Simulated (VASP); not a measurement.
# TiTc (P4/mmm) in VASP: a series of runs

The runs below take TiTc through single point, with PBEsol.

All numbers are computed with VASP 6.6.1; they aren't measurements. Logs are shortened: lines on timing, memory, paths and dates and some standing lists are left out, and cuts for length are marked.

## Step 1: The cell of the first run

The structure is tetragonal, space group P4/mmm (No. 123). Conventional cell: a = 3.110 Å, b = 3.110 Å, c = 3.141 Å, α = 90.00°, β = 90.00°, γ = 90.00°. Ti (site symmetry 4/mmm) has 8 Tc at 2.70 Å and 6 Ti at 3.11 to 3.14 Å within 3.6 Å. Tc (site symmetry 4/mmm) has 8 Ti at 2.70 Å and 6 Tc at 3.11 to 3.14 Å within 3.6 Å.

## Step 2: Single point, PBEsol (zz strain of +1 %)

INCAR

```
ALGO = Normal
EDIFF = 1E-6
ENCUT = 520
GGA = PS
ISIF = 2
ISMEAR = -1
LASPH = T
LCHARG = F
LREAL = F
LWAVE = F
NBANDS = 20
NELM = 80
PREC = Accurate
SIGMA = 0.08
```

KPOINTS

```
k-points
0
Gamma
  12 12 12
```

POSCAR

```
TiTc
1.0
    3.1100000000      0.0000000000      0.0000000000
    0.0000000000      3.1100000000      0.0000000000
    0.0000000000      0.0000000000      3.1411000000
Ti Tc
1 1
Direct
    0.5000000000      0.5000000000      0.5000000000
    0.0000000000      0.0000000000      0.0000000000
```

Potentials or basis: VASP PAW PBE potentials, release 64 (Ti_sv, Tc_pv).

Command:

```
$ cat potpaw_PBE.64/Ti_sv/POTCAR potpaw_PBE.64/Tc_pv/POTCAR > POTCAR
$ mpirun -np 1 vasp_std > vasp.out
```

OUTCAR:

```text
EDIFF = 1E-6
   ENCUT = 520
   GGA = PS
   ISIF = 2
   ISMEAR = -1
   LASPH = T
   LREAL = F
   NELM = 80
   PREC = Accurate

 ion  position               nearest neighbor table
   1  0.500  0.500  0.500-   2 2.70   2 2.70   2 2.70   2 2.70   2 2.70   2 2.70   2 2.70   2 2.70

   2  0.000  0.000  0.000-   1 2.70   1 2.70   1 2.70   1 2.70   1 2.70   1 2.70   1 2.70   1 2.70

  LATTYP: Found a simple tetragonal cell.
 ALAT       =     3.1100000000
 C/A-ratio  =     1.0100000000

  Lattice vectors:

 A1 = (   3.1100000000,   0.0000000000,   0.0000000000)
 A2 = (   0.0000000000,   3.1100000000,   0.0000000000)
 A3 = (   0.0000000000,   0.0000000000,   3.1411000000)

Analysis of symmetry for initial positions (statically):
=====================================================================
 Subroutine PRICEL returns:
 Original cell was already a primitive cell.

 Routine SETGRP: Setting up the symmetry group for a
 simple tetragonal supercell.

 Subroutine GETGRP returns: Found 16 space group operations
 (whereof 16 operations were pure point group operations)
 out of a pool of 16 trial point group operations.

The static configuration has the point symmetry D_4h.

Analysis of symmetry for dynamics (positions and initial velocities):
=====================================================================
 Subroutine PRICEL returns:
 Original cell was already a primitive cell.

 Routine SETGRP: Setting up the symmetry group for a
 simple tetragonal supercell.

 Subroutine GETGRP returns: Found 16 space group operations
 (whereof 16 operations were pure point group operations)
 out of a pool of 16 trial point group operations.

The dynamic configuration has the point symmetry D_4h.

 Subroutine INISYM returns: Found 16 space group operations
 (whereof 16 operations are pure point group operations),
 and found     1 'primitive' translations

----------------------------------------------------------------------------------------

                                     Primitive cell

  volume of cell :      30.3810

  direct lattice vectors                    reciprocal lattice vectors
     3.110000000  0.000000000  0.000000000     0.321543408  0.000000000  0.000000000
     0.000000000  3.110000000  0.000000000     0.000000000  0.321543408  0.000000000
     0.000000000  0.000000000  3.141100000     0.000000000  0.000000000  0.318359810

  length of vectors
     3.110000000  3.110000000  3.141100000     0.321543408  0.321543408  0.318359810

  position of ions in fractional coordinates (direct lattice)
     0.500000000  0.500000000  0.500000000
     0.000000000  0.000000000  0.000000000

  ion indices of the primitive-cell ions
   primitive index   ion index
                 1           1
                 2           2

----------------------------------------------------------------------------------------

 KPOINTS: k-points

Automatic generation of k-mesh.
 Grid dimensions read from file:
 generate k-points for:   12   12   12

 Generating k-lattice:

  Cartesian coordinates                     Fractional coordinates (reciprocal lattice)
     0.026795284  0.000000000  0.000000000     0.083333333  0.000000000  0.000000000
     0.000000000  0.026795284  0.000000000     0.000000000  0.083333333  0.000000000
     0.000000000  0.000000000  0.026529984     0.000000000  0.000000000  0.083333333

  Length of vectors
     0.026795284  0.026795284  0.026529984

  Shift w.r.t. Gamma in fractional coordinates (k-lattice)
     0.000000000  0.000000000  0.000000000

 Subroutine IBZKPT returns following result:
 ===========================================

 Found    196 irreducible k-points:

 Following reciprocal coordinates:
            Coordinates               Weight
  0.000000  0.000000  0.000000      1.000000
  0.083333  0.000000  0.000000      4.000000
  0.166667  0.000000  0.000000      4.000000
  0.250000  0.000000  0.000000      4.000000
  0.333333  0.000000  0.000000      4.000000
  0.416667  0.000000  0.000000      4.000000
[... 16 lines left out ...]
  0.333333  0.333333  0.000000      4.000000
  0.416667  0.333333  0.000000      8.000000
 [... further k-points ...]
   k-points           NKPTS =    196   k-points in BZ     NKDIM =    196   number of bands    NBANDS=     20
   number of dos      NEDOS =    301   number of ions     NIONS =      2
   total plane-waves  NPLWV =  13824
   dimension x,y,z NGX =    24 NGY =   24 NGZ =   24
   dimension x,y,z NGXF=    48 NGYF=   48 NGZF=   48
   ions per type =               1   1
   NGX,Y,Z   is equivalent  to a cutoff of  12.83, 12.83, 12.70 a.u.
   NGXF,Y,Z  is equivalent  to a cutoff of  25.66, 25.66, 25.40 a.u.
 SYSTEM =  unknown system
   PREC   = accura    normal or accurate (medium, high low for compatibility)
   ISTART =      0    job   : 0-new  1-cont  2-samecut
   ICHARG =      2    charge: 1-file 2-atom 10-const
   ISPIN  =      1    spin polarized calculation?
   LNONCOLLINEAR =      F non collinear calculations
   LSORBIT =      F    spin-orbit coupling
   LASPH  =      T    aspherical Exc in radial PAW
   ENCUT  =  520.0 eV  38.22 Ry    6.18 a.u.   5.78  5.78  5.84*2*pi/ulx,y,z
   NELM   =     80;   NELMIN=  2; NELMDL= -5     # of ELM steps
   EDIFF  = 0.1E-05   stopping-criterion for ELM
   LREAL  =      F    real-space projection
   EDIFFG = 0.1E-04   stopping-criterion for IOM
   NSW    =      0    number of steps for IOM
   IBRION =     -1    ionic relax: 0-MD 1-quasi-New 2-CG
   NFREE  =      0    steps in history (QN), initial steepest desc. (CG)
   ISIF   =      2    stress and relaxation
   ISYM   =      2    0-nonsym 1-usesym 2-fastsym
   POTIM  = 0.5000    time-step for ionic-motion
   TEBEG  =    0.0;   TEEND  =   0.0 temperature during run
   PSTRESS=    0.0 pullay stress
   NELECT =      25.0000    total number of electrons
   NUPDOWN=      -1.0000    fix difference up-down
   EMIN   =  10.00;   EMAX   =-10.00  energy-range for DOS
   EFERMI =   0.00;   METHOD = LEGACY
   ISMEAR =    -1;   SIGMA  =   0.08  broadening in eV -4-tet -1-fermi 0-gaus
   EFERMI_NEDOS =   21; number of points for ismear=-14 and -15
   IALGO  =     38    algorithm
   IMIX   =      4    mixing-type and parameters
     AMIX     =   0.40;   BMIX     =  1.00
     AMIX_MAG =   1.60;   BMIX_MAG =  1.00
  volume/ion in A,a.u.               =      15.19       102.51
  Fermi-wavevector in a.u.,A,eV,Ry     =   1.534101  2.899031 32.020852  2.353466
  Thomas-Fermi vector in A             =   2.641076
   LORBIT       =      0    0 simple, 1 ext, 2 COOP (PROOUT), +10 PAW based schemes
   GGA     = PS    functional components
   LHFCALC =     F    Hartree Fock is set to
   AEXX    =    0.0000 exact exchange contribution
   IVDW    =     0    specifies the selected vdW correction
   LEPSILON=     F    determine dielectric tensor
   LRPA    =     F    only Hartree local field effects (RPA)
 non-spin polarized calculation
  energy-cutoff  :      520.00
  volume of cell :       30.38
 maximum number of plane-waves:       844
 NGX is ok and might be reduce to    24
   NGX = 11   NGY = 11   NGZ = 11

 number of electron      24.9999993 magnetization

 Free energy of the ion-electron system (eV)
  ---------------------------------------------------
  ext. energy  EPLUGINS =         0.00000000
  ---------------------------------------------------
  free energy    TOTEN  =       -20.54689035 eV

  energy without entropy =      -20.51257911  energy(sigma->0) =      -20.52973473

 E-fermi :  10.2160     XC(G=0): -12.9472

 val. band max:       10.2138936053   @ k =   0.5000   0.0833   0.0833
 cond. band min:      10.2198934915   @ k =   0.3333   0.2500   0.5000
 fundamental gap:      0.0059998861
 Fermi energy:        10.2160275994

 k-point     1 :       0.0000    0.0000    0.0000
  band No.  band energies     occupation
      1     -45.8817      2.00000
      2     -27.8351      2.00000
      3     -27.8220      2.00000
      4     -27.8220      2.00000
      5     -22.1244      2.00000
      6     -22.1141      2.00000
[... 12 lines left out ...]
     19      19.6986      0.00000
     20      19.9863      0.00000

 k-point     2 :       0.0833    0.0000    0.0000
  band No.  band energies     occupation
      1     -45.8807      2.00000
      2     -27.8338      2.00000
      3     -27.8329      2.00000
      4     -27.8198      2.00000
      5     -22.1302      2.00000
      6     -22.1254      2.00000
[... 12 lines left out ...]
     19      19.4982      0.00000
     20      20.1538      0.00000

 k-point     3 :       0.1667    0.0000    0.0000
  band No.  band energies     occupation
      1     -45.8777      2.00000
      2     -27.8660      2.00000
      3     -27.8267      2.00000
      4     -27.8138      2.00000
      5     -22.1738      2.00000
      6     -22.1282      2.00000
[... 12 lines left out ...]
     19      18.3339      0.00000
     20      21.2896      0.00000

 k-point     4 :       0.2500    0.0000    0.0000
  band No.  band energies     occupation
      1     -45.8737      2.00000
      2     -27.9096      2.00000
      3     -27.8182      2.00000
      4     -27.8056      2.00000
      5     -22.2329      2.00000
      6     -22.1320      2.00000
[... 12 lines left out ...]
     19      16.9585      0.00000
     20      22.7817      0.00000

 k-point     5 :       0.3333    0.0000    0.0000
  band No.  band energies     occupation
      1     -45.8697      2.00000
      2     -27.9529      2.00000
      3     -27.8097      2.00000
      4     -27.7973      2.00000
      5     -22.2915      2.00000
      6     -22.1359      2.00000
[... 12 lines left out ...]
     19      15.6907      0.00000
     20      24.4339      0.00000
[... 353 lines left out ...]
      6     -22.1976      2.00000
[... 12 lines left out ...]
     19      15.2761      0.00000
     20      22.0335      0.00000

 k-point    22 :       0.5000    0.2500    0.0000
  band No.  band energies     occupation
      1     -45.8552      2.00000
      2     -28.0065      2.00000
      3     -27.9047      2.00000
      4     -27.7917      2.00000
      5     -22.3059      2.00000
      6     -22.1967      2.00000
[... 12 lines left out ...]
     19      14.4699      0.00000
     20      22.6700      0.00000

 k-point    23 :       0.3333    0.3333    0.0000
  band No.  band energies     occupation
      1     -45.8548      2.00000
      2     -27.9687      2.00000
      3     -27.9497      2.00000
      4     -27.7927      2.00000
      5     -22.2626      2.00000
      6     -22.2280      2.00000
[... 12 lines left out ...]
     19      16.1609      0.00000
     20      20.7793      0.00000

 k-point    24 :       0.4167    0.3333    0.0000
  band No.  band energies     occupation
      1     -45.8512      2.00000
      2     -27.9987      2.00000
      3     -27.9601      2.00000
      4     -27.7885      2.00000
      5     -22.2766      2.00000
      6     -22.2321      2.00000
[... 12 lines left out ...]
     19      15.1316      0.00000
     20      21.1128      0.00000

 [... further k-points ...]
[... 5 lines left out ...]
  --------------------------------------------------------------------------------------
  -------------------------------------------------------------------------------------
  Total       -1.7984206     -1.7984206     -2.1889123      0.0000000      0.0000000     -0.0000000
  in kB      -94.8416968    -94.8416968   -115.4347049      0.0000000      0.0000000     -0.0000000
  external PRESSURE =    -101.7060329 kB  Pullay stress =       0.0000000 kB

 VOLUME and BASIS-vectors are now :
 -----------------------------------------------------------------------------
  energy-cutoff  :      520.00
  volume of cell :       30.38
      direct lattice vectors                 reciprocal lattice vectors
     3.110000000  0.000000000  0.000000000     0.321543408  0.000000000  0.000000000
     0.000000000  3.110000000  0.000000000     0.000000000  0.321543408  0.000000000
     0.000000000  0.000000000  3.141100000     0.000000000  0.000000000  0.318359810

 POSITION                                       TOTAL-FORCE (eV/Angst)
 -----------------------------------------------------------------------------------
      1.55500      1.55500      1.57055         0.000000      0.000000      0.000000
      0.00000      0.00000      0.00000         0.000000      0.000000      0.000000
 -----------------------------------------------------------------------------------
    total drift:                                0.000000      0.000000     -0.000000

  FREE ENERGIE OF THE ION-ELECTRON SYSTEM (eV)
  ---------------------------------------------------
  free  energy   TOTEN  =       -20.5468903502 eV

  energy  without entropy=      -20.5125791055  energy(sigma->0) =      -20.52973473
```

It took 1.9 min on 1 thread of Oxide Virtual Turin-like, shared host; peak memory 0.2 GiB.

What came out:

* Free energy: -20.5469 eV
* Pressure: -10.2 GPa

Levels at points of the mesh, in eV from the Fermi level:
```
           k point  band 9  band 10  band 11  band 12  band 13  band 14  band 15  band 16  band 17  band 18
(0.00, 0.00, 0.00)   -3.89    -3.87    -0.25    -0.25    -0.16     2.46     2.57     4.17     4.19     4.19
(0.50, 0.00, 0.00)   -2.37    -2.17    -0.47    -0.40    -0.14     0.95     1.35     1.41     2.55     3.32
(0.50, 0.50, 0.00)   -3.74    -1.99    -1.99     1.96     1.96     2.13     2.23     2.83     3.52     4.69
(0.00, 0.00, 0.50)   -2.43    -2.21    -0.37    -0.37    -0.17     0.99     1.43     1.43     2.59     3.14
(0.50, 0.00, 0.50)   -3.74    -1.89    -1.88     1.88     1.88     2.02     2.16     2.73     3.48     4.67
(0.50, 0.50, 0.50)   -2.35    -2.35    -0.59    -0.54    -0.54     2.15     2.22     3.54     3.59    10.44
```

Caveat: the cell differs from its parent crystal (zz strain of +1 %); the PAW data sets were made with another functional, which shifts forces and pressure a little.

## Step 3: Single point, PBEsol (zz strain of +2 %)

INCAR

```
  PREC = Accurate
  ENCUT = 520
  EDIFF = 1E-7
  ISMEAR = -1
  SIGMA = 0.08
  LREAL = False
  LASPH = True
  NELM = 80
  ALGO = Normal
  ISIF = 2
  LWAVE = False
  LCHARG = False
  GGA = PS
  NBANDS = 20
```

KPOINTS

```
Automatic mesh
0
Gamma
  12 12 12
```

POSCAR, as its differences from that of step 2:

```diff
@@ -4,3 +4,3 @@
     0.0000000000      3.1100000000      0.0000000000
-    0.0000000000      0.0000000000      3.1411000000
+    0.0000000000      0.0000000000      3.1722000000
 Ti Tc
```

Potentials or basis: VASP PAW PBE potentials, release 64 (Ti_sv, Tc_pv).

Command:

```
$ cat potpaw_PBE.64/Ti_sv/POTCAR potpaw_PBE.64/Tc_pv/POTCAR > POTCAR
$ mpirun -np 1 vasp_std > vasp.out
```

Wall time 3.1 min (1 thread of Oxide Virtual Turin-like, shared host); peak memory 0.21 GiB.

The run converged. Its results:

```yaml
Free_energy: -20.5227 eV
Pressure: -11.8 GPa
```

Stress tensor (GPa, compression positive):
```
-10.53   0.00   0.00
  0.00 -10.53   0.00
  0.00   0.00 -14.47
```

Levels at points of the mesh, in eV from the Fermi level:
| k point | band 11 | band 12 | band 13 | band 14 | band 15 | band 16 |
| --- | --- | --- | --- | --- | --- | --- |
| (0.00, 0.00, 0.00) | -0.27 | -0.27 | -0.10 | 2.38 | 2.59 | 4.10 |
| (0.50, 0.00, 0.00) | -0.52 | -0.37 | -0.12 | 0.93 | 1.29 | 1.42 |
| (0.50, 0.50, 0.00) | -2.02 | 1.97 | 1.97 | 2.14 | 2.27 | 2.87 |
| (0.00, 0.00, 0.50) | -0.33 | -0.33 | -0.17 | 1.01 | 1.45 | 1.45 |
| (0.50, 0.00, 0.50) | -1.81 | 1.81 | 1.82 | 1.90 | 2.17 | 2.66 |
| (0.50, 0.50, 0.50) | -0.61 | -0.52 | -0.52 | 2.08 | 2.23 | 3.47 |

Caveat: the cell differs from its parent crystal (zz strain of +2 %); the PAW data sets were made with another functional, which shifts forces and pressure a little.
